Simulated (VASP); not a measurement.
# Si in VASP: a series of runs

Si is run at these levels: PBE; tasks: single point.

All numbers are computed with VASP 6.6.1; they aren't measurements. Logs are shortened: lines on timing, memory, paths and dates and some standing lists are left out, and cuts for length are marked.

**1. The cell of the first run**

Symmetry: P6/mmm, No. 191, hexagonal system. Conventional cell: a = 2.527 Å, b = 2.527 Å, c = 2.373 Å, α = 90.00°, β = 90.00°, γ = 120.00°. Si (site symmetry 6/mmm) has 8 Si at 2.37 to 2.53 Å within 3.1 Å.

This isn't the form of Si at room conditions, which is diamond.

**2. Single point, PBE**

File INCAR:

```
PREC = Accurate ; ENCUT = 520
EDIFF = 1E-6 ; ISMEAR = 1
SIGMA = 0.05 ; LREAL = False
LASPH = True ; NELM = 100
ALGO = Normal ; ISIF = 2
LWAVE = False ; LCHARG = False
GGA = PE ; NBANDS = 8
```

File KPOINTS:

```
regular mesh
0
Gamma
  16 16 14
```

File POSCAR:

```
Si
1.0
    2.5270000000      0.0000000000      0.0000000000
   -1.2635000000      2.1884460000      0.0000000000
    0.0000000000      0.0000000000      2.3730000000
Si
1
Direct
    0.0000000000      0.0000000000      0.0000000000
```

Potentials or basis: VASP PAW PBE potentials, release 64 (Si).

Run with:

```sh
cat potpaw_PBE.64/Si/POTCAR > POTCAR
mpirun -np 1 vasp_std > vasp.out
```

OUTCAR:

```text
PREC = Accurate
   ENCUT = 520
   EDIFF = 1E-6
   ISMEAR = 1
   LREAL = False
   LASPH = True
   NELM = 100
   ISIF = 2
   GGA = PE

 ion  position               nearest neighbor table
   1  0.000  0.000  0.000-

  LATTYP: Found a hexagonal cell.
 ALAT       =     2.5270000000
 C/A-ratio  =     0.9390581717

  Lattice vectors:

 A1 = (   2.5270000000,   0.0000000000,   0.0000000000)
 A2 = (  -1.2635000000,   2.1884460000,   0.0000000000)
 A3 = (   0.0000000000,   0.0000000000,   2.3730000000)

Analysis of symmetry for initial positions (statically):
=====================================================================
 Subroutine PRICEL returns:
 Original cell was already a primitive cell.

 Routine SETGRP: Setting up the symmetry group for a
 hexagonal supercell.

 Subroutine GETGRP returns: Found 24 space group operations
 (whereof 24 operations were pure point group operations)
 out of a pool of 24 trial point group operations.

The static configuration has the point symmetry D_6h.

Analysis of symmetry for dynamics (positions and initial velocities):
=====================================================================
 Subroutine PRICEL returns:
 Original cell was already a primitive cell.

 Routine SETGRP: Setting up the symmetry group for a
 hexagonal supercell.

 Subroutine GETGRP returns: Found 24 space group operations
 (whereof 24 operations were pure point group operations)
 out of a pool of 24 trial point group operations.

The dynamic configuration has the point symmetry D_6h.

 Subroutine INISYM returns: Found 24 space group operations
 (whereof 24 operations are pure point group operations),
 and found     1 'primitive' translations

----------------------------------------------------------------------------------------

                                     Primitive cell

  volume of cell :      13.1232

  direct lattice vectors                    reciprocal lattice vectors
     2.527000000  0.000000000  0.000000000     0.395726157  0.228472624  0.000000000
    -1.263500000  2.188446000  0.000000000     0.000000000  0.456945248  0.000000000
     0.000000000  0.000000000  2.373000000     0.000000000  0.000000000  0.421407501

  length of vectors
     2.527000000  2.526999831  2.373000000     0.456945217  0.456945248  0.421407501

  position of ions in fractional coordinates (direct lattice)
     0.000000000  0.000000000  0.000000000

  ion indices of the primitive-cell ions
   primitive index   ion index
                 1           1

----------------------------------------------------------------------------------------

 KPOINTS: regular mesh

Automatic generation of k-mesh.
 Grid dimensions read from file:
 generate k-points for:   16   16   14

 Generating k-lattice:

  Cartesian coordinates                     Fractional coordinates (reciprocal lattice)
     0.024732885  0.014279539  0.000000000     0.062500000  0.000000000  0.000000000
     0.000000000  0.028559078  0.000000000     0.000000000  0.062500000  0.000000000
     0.000000000  0.000000000  0.030100536     0.000000000  0.000000000  0.071428571

  Length of vectors
     0.028559076  0.028559078  0.030100536

  Shift w.r.t. Gamma in fractional coordinates (k-lattice)
     0.000000000  0.000000000  0.000000000

 Subroutine IBZKPT returns following result:
 ===========================================

 Found    240 irreducible k-points:

 Following reciprocal coordinates:
            Coordinates               Weight
  0.000000  0.000000  0.000000      1.000000
  0.062500  0.000000  0.000000      6.000000
  0.125000  0.000000  0.000000      6.000000
  0.187500  0.000000  0.000000      6.000000
  0.250000  0.000000  0.000000      6.000000
  0.312500  0.000000  0.000000      6.000000
[... 16 lines left out ...]
  0.187500  0.187500  0.000000      6.000000
  0.250000  0.187500  0.000000     12.000000
 [... further k-points ...]
   k-points           NKPTS =    240   k-points in BZ     NKDIM =    240   number of bands    NBANDS=      8
   number of dos      NEDOS =    301   number of ions     NIONS =      1
   total plane-waves  NPLWV =   7200
   dimension x,y,z NGX =    20 NGY =   20 NGZ =   18
   dimension x,y,z NGXF=    40 NGYF=   40 NGZF=   36
   ions per type =               1
   NGX,Y,Z   is equivalent  to a cutoff of  13.16, 13.16, 12.61 a.u.
   NGXF,Y,Z  is equivalent  to a cutoff of  26.32, 26.32, 25.22 a.u.
 SYSTEM =  unknown system
   PREC   = accura    normal or accurate (medium, high low for compatibility)
   ISTART =      0    job   : 0-new  1-cont  2-samecut
   ICHARG =      2    charge: 1-file 2-atom 10-const
   ISPIN  =      1    spin polarized calculation?
   LNONCOLLINEAR =      F non collinear calculations
   LSORBIT =      F    spin-orbit coupling
   LASPH  =      T    aspherical Exc in radial PAW
   ENCUT  =  520.0 eV  38.22 Ry    6.18 a.u.   4.70  4.70  4.41*2*pi/ulx,y,z
   NELM   =    100;   NELMIN=  2; NELMDL= -5     # of ELM steps
   EDIFF  = 0.1E-05   stopping-criterion for ELM
   LREAL  =      F    real-space projection
   EDIFFG = 0.1E-04   stopping-criterion for IOM
   NSW    =      0    number of steps for IOM
   IBRION =     -1    ionic relax: 0-MD 1-quasi-New 2-CG
   NFREE  =      0    steps in history (QN), initial steepest desc. (CG)
   ISIF   =      2    stress and relaxation
   ISYM   =      2    0-nonsym 1-usesym 2-fastsym
   POTIM  = 0.5000    time-step for ionic-motion
   TEBEG  =    0.0;   TEEND  =   0.0 temperature during run
   PSTRESS=    0.0 pullay stress
   NELECT =       4.0000    total number of electrons
   NUPDOWN=      -1.0000    fix difference up-down
   EMIN   =  10.00;   EMAX   =-10.00  energy-range for DOS
   EFERMI =   0.00;   METHOD = LEGACY
   ISMEAR =     1;   SIGMA  =   0.05  broadening in eV -4-tet -1-fermi 0-gaus
   EFERMI_NEDOS =   21; number of points for ismear=-14 and -15
   IALGO  =     38    algorithm
   IMIX   =      4    mixing-type and parameters
     AMIX     =   0.40;   BMIX     =  1.00
     AMIX_MAG =   1.60;   BMIX_MAG =  1.00
  volume/ion in A,a.u.               =      13.12        88.56
  Fermi-wavevector in a.u.,A,eV,Ry     =   1.101747  2.082000 16.515385  1.213847
  Thomas-Fermi vector in A             =   2.238179
   LORBIT       =      0    0 simple, 1 ext, 2 COOP (PROOUT), +10 PAW based schemes
   GGA     = PE    functional components
   LHFCALC =     F    Hartree Fock is set to
   AEXX    =    0.0000 exact exchange contribution
   IVDW    =     0    specifies the selected vdW correction
   LEPSILON=     F    determine dielectric tensor
   LRPA    =     F    only Hartree local field effects (RPA)
 non-spin polarized calculation
 Methfessel and Paxton  Order N= 1 SIGMA  =   0.05
  energy-cutoff  :      520.00
  volume of cell :       13.12
 maximum number of plane-waves:       369
 NGX is ok and might be reduce to    20
   NGX =  9   NGY =  9   NGZ =  9

 number of electron       4.0000000 magnetization

 Free energy of the ion-electron system (eV)
  ---------------------------------------------------
  ext. energy  EPLUGINS =         0.00000000
  ---------------------------------------------------
  free energy    TOTEN  =        -5.00317380 eV

  energy without entropy =       -5.00325770  energy(sigma->0) =       -5.00320177

 E-fermi :  11.2047     XC(G=0): -11.5262

 val. band max:       11.2003655562   @ k =   0.3750   0.1250   0.5000
 cond. band min:      11.2384931034   @ k =   0.2500   0.1875   0.0714
 fundamental gap:      0.0381275472
 Fermi energy:        11.2047189622

 k-point     1 :       0.0000    0.0000    0.0000
  band No.  band energies     occupation
      1      -3.9707      2.00000
      2      18.7987      0.00000
      3      20.1015      0.00000
      4      22.8005      0.00000
      5      22.8005      0.00000
      6      23.9111      0.00000
      7      23.9111      0.00000
      8      29.5260      0.00000

 k-point     2 :       0.0625    0.0000    0.0000
  band No.  band energies     occupation
      1      -3.8524      2.00000
      2      18.4639      0.00000
      3      20.2000      0.00000
      4      21.5107      0.00000
      5      21.7457      0.00000
      6      24.2908      0.00000
      7      25.1685      0.00000
      8      30.7986      0.00000

 k-point     3 :       0.1250    0.0000    0.0000
  band No.  band energies     occupation
      1      -3.4980      2.00000
      2      17.0595      0.00000
      3      20.1474      0.00000
      4      20.4772      0.00000
      5      20.4954      0.00000
      6      24.4746      0.00000
      7      27.0426      0.00000
      8      33.1776      0.00000

 k-point     4 :       0.1875    0.0000    0.0000
  band No.  band energies     occupation
      1      -2.9089      2.00000
      2      14.7332      0.00000
      3      19.3828      0.00000
      4      19.4518      0.00000
      5      20.9871      0.00000
      6      24.7439      0.00000
      7      29.1381      0.00000
      8      34.6595      0.00000

 k-point     5 :       0.2500    0.0000    0.0000
  band No.  band energies     occupation
      1      -2.0876      2.00000
      2      12.2199      0.00000
      3      18.4838      0.00000
      4      18.9288      0.00000
      5      21.6738      0.00000
      6      25.3014      0.00000
      7      31.4162      0.00000
      8      33.8130      0.00000
[... 177 lines left out ...]
 k-point    22 :       0.4375    0.1250    0.0000
  band No.  band energies     occupation
      1       3.5944      2.00000
      2       3.9861      2.00000
      3      12.6166      0.00000
      4      22.2897      0.00000
      5      25.9702      0.00000
      6      27.4553      0.00000
      7      30.0142      0.00000
      8      31.5478      0.00000

 k-point    23 :       0.1875    0.1875    0.0000
  band No.  band energies     occupation
      1      -0.8046      2.00000
      2      11.4550     -0.00000
      3      12.0232     -0.00000
      4      22.7460      0.00000
      5      23.3928      0.00000
      6      27.0843      0.00000
      7      30.3539      0.00000
      8      32.6005      0.00000

 k-point    24 :       0.2500    0.1875    0.0000
  band No.  band energies     occupation
      1       0.3535      2.00000
      2       9.3353      2.00000
      3      11.1324      2.05995
      4      23.7082      0.00000
      5      24.1343      0.00000
      6      27.9113      0.00000
      7      31.1845      0.00000
      8      31.6932      0.00000

 [... further k-points ...]

------------------------ aborting loop because EDIFF is reached ----------------------------------------

  FORCE on cell =-STRESS in cart. coord.  units (eV):
  Direction    XX          YY          ZZ          XY          YZ          ZX
  --------------------------------------------------------------------------------------
  -------------------------------------------------------------------------------------
  Total        1.7462842      1.7462838      1.5771405      0.0000000      0.0000000      0.0000000
  in kB      213.1997455    213.1997074    192.5493963      0.0000000      0.0000000      0.0000000
  external PRESSURE =     206.3162831 kB  Pullay stress =       0.0000000 kB

 VOLUME and BASIS-vectors are now :
 -----------------------------------------------------------------------------
  energy-cutoff  :      520.00
  volume of cell :       13.12
      direct lattice vectors                 reciprocal lattice vectors
     2.527000000  0.000000000  0.000000000     0.395726157  0.228472624  0.000000000
    -1.263500000  2.188446000  0.000000000     0.000000000  0.456945248  0.000000000
     0.000000000  0.000000000  2.373000000     0.000000000  0.000000000  0.421407501

 POSITION                                       TOTAL-FORCE (eV/Angst)
 -----------------------------------------------------------------------------------
      0.00000      0.00000      0.00000        -0.000000      0.000000      0.000000
 -----------------------------------------------------------------------------------
    total drift:                               -0.000000     -0.000000      0.000000

  FREE ENERGIE OF THE ION-ELECTRON SYSTEM (eV)
  ---------------------------------------------------
  free  energy   TOTEN  =        -5.0031738044 eV

  energy  without entropy=       -5.0032576960  energy(sigma->0) =       -5.00320177
```

Run time: 23 s. Hardware: 1 thread of Intel Xeon 8259CL, shared host; peak memory 0.13 GiB.

Results:

* Free energy: -5.0032 eV
* Pressure: 20.6 GPa
* Band gap on the k mesh: zero (bands 2 and 3 overlap by 12.13 eV)

Stress tensor (GPa, compression positive):
```
21.32  0.00  0.00
 0.00 21.32  0.00
 0.00  0.00 19.25
```

Caveat: the cell stands under pressure.

(Part 1 of 2 ends here.)
